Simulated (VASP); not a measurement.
## GaIr: electric field gradients with PBEsol

Crystal: GaIr.

```
Ga Ir
1.0
     3.00400    0.00000    0.00000
     0.00000    3.00400    0.00000
     0.00000    0.00000    2.94392
Ga Ir
1 1
Direct
  0.00000 0.00000 0.00000
  0.50000 0.50000 0.50000
```

This cell differs from its parent crystal: zz strain of -2 %.

```yaml
Program: VASP 6.6.1
Task: electric field gradients
Functional: PBEsol
Potentials_or_basis: VASP PAW PBE potentials, release 64 (Ga_d, Ir)
Cutoff: 520 eV
k_mesh: 12 × 12 × 12
Occupations: fermi-dirac, width 0.05 eV
Spin: no spin polarisation
Dipole_correction: no
Further_INCAR_settings: ALGO = Normal; EDIFF = 1e-08; NBANDS = 18
```

* Pressure: 10.3 GPa
* Band gap on the k mesh: zero (bands 11 and 12 overlap by 0.86 eV)
* Largest electric field gradient by atom: Ga +2.5; Ir -45.1 V/Å²

Stress tensor (GPa, compression positive):
```
 9.22  0.00  0.00
 0.00  9.22  0.00
 0.00  0.00 12.46
```

Levels at points of the mesh, in eV from the Fermi level:
| k point | band 8 | band 9 | band 10 | band 11 | band 12 | band 13 | band 14 | band 15 |
| --- | --- | --- | --- | --- | --- | --- | --- | --- |
| (0.00, 0.00, 0.00) | -5.44 | -1.62 | -1.48 | -1.48 | 3.59 | 3.59 | 4.23 | 9.67 |
| (0.50, 0.00, 0.00) | -5.16 | -3.93 | -3.66 | -1.45 | 0.12 | 8.70 | 11.09 | 11.34 |
| (0.50, 0.50, 0.00) | -3.74 | -3.74 | -2.65 | -2.65 | -0.30 | 2.75 | 3.69 | 8.78 |
| (0.00, 0.00, 0.50) | -5.06 | -3.94 | -3.94 | -1.56 | 0.54 | 8.64 | 11.19 | 11.19 |
| (0.50, 0.00, 0.50) | -3.70 | -3.55 | -2.86 | -2.79 | -0.15 | 3.10 | 3.73 | 8.31 |
| (0.50, 0.50, 0.50) | -7.02 | -1.67 | -0.17 | 0.00 | 3.45 | 3.45 | 3.51 | 6.55 |

Electric field gradients, principal values (V/Å²):
```tsv
atom	least	middle	greatest (by size)
1 Ga	-1.236	-1.236	2.473
2 Ir	22.546	22.546	-45.091
```

Wall time 38 s on 1 thread of Intel Xeon 8259CL, with other jobs on the host, peak memory 0.22 GiB.

Caveat: the cell differs from its parent crystal (zz strain of -2 %); the cell stands under pressure; without QUAD_EFG the Cq values of the log hold for a quadrupole moment of 1 mb, not for the nuclei; the PAW data sets were made with another functional, which shifts forces and pressure a little; spin-orbit coupling is left out, which moves the levels of the heavy elements.
